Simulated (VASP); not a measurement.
MgTl:

```
Mg Tl
1.0
     3.63500    0.00000    0.00000
     0.00000    3.63500    0.00000
     0.00000    0.00000    3.63500
Mg Tl
1 1
Cartesian
  0.0000 0.0000 0.0000
  1.8175 1.8175 1.8175
```

| Quantity | Value |
| --- | --- |
| Program | VASP 6.6.1 |
| Task | relaxation of cell and atoms |
| Functional | PBE |
| Potentials or basis | VASP PAW PBE potentials, release 64 (Mg, Tl_d) |
| Cutoff | 600 eV |
| k mesh | 12 × 12 × 12 |
| Occupations | gaussian, width 0.1 eV |
| Spin | no spin polarisation |

At the start: pressure 1.7 GPa; volume 24.02 Å³/atom.

Task: How do energy, volume and symmetry change on relaxing?

Result: Over 3 steps the energy falls by 5.7 meV/atom and the volume is 25.12 Å³/atom (+4.6 %); space group Pm-3m (No. 221, to 0.05 Å).

Step by step:
| step | energy change (eV) | largest force (eV/Å) | pressure (GPa) | volume (Å³) |
| --- | --- | --- | --- | --- |
| 1 | 0.0000 | 0.0000 | 1.70 | 48.03 |
| 2 | -0.0109 | 0.0000 | 0.29 | 49.83 |
| 3 | -0.0113 | 0.0000 | 0.01 | 50.25 |

Final structure:
```
CELL_PARAMETERS angstrom
3.69014 0.00000 0.00000
0.00000 3.69014 0.00000
0.00000 0.00000 3.69014
ATOMIC_POSITIONS crystal
Mg 0.00000 0.00000 0.00000
Tl 0.50000 0.50000 0.50000
```

Run time: the PBE cell relaxation behind this (2 atoms in its input) took 40 s of wall time on one MPI rank of Intel Xeon 6975P-C (Granite Rapids). The command was `mpirun -np 1 vasp_std > vasp.out`. The host was shared with other jobs.
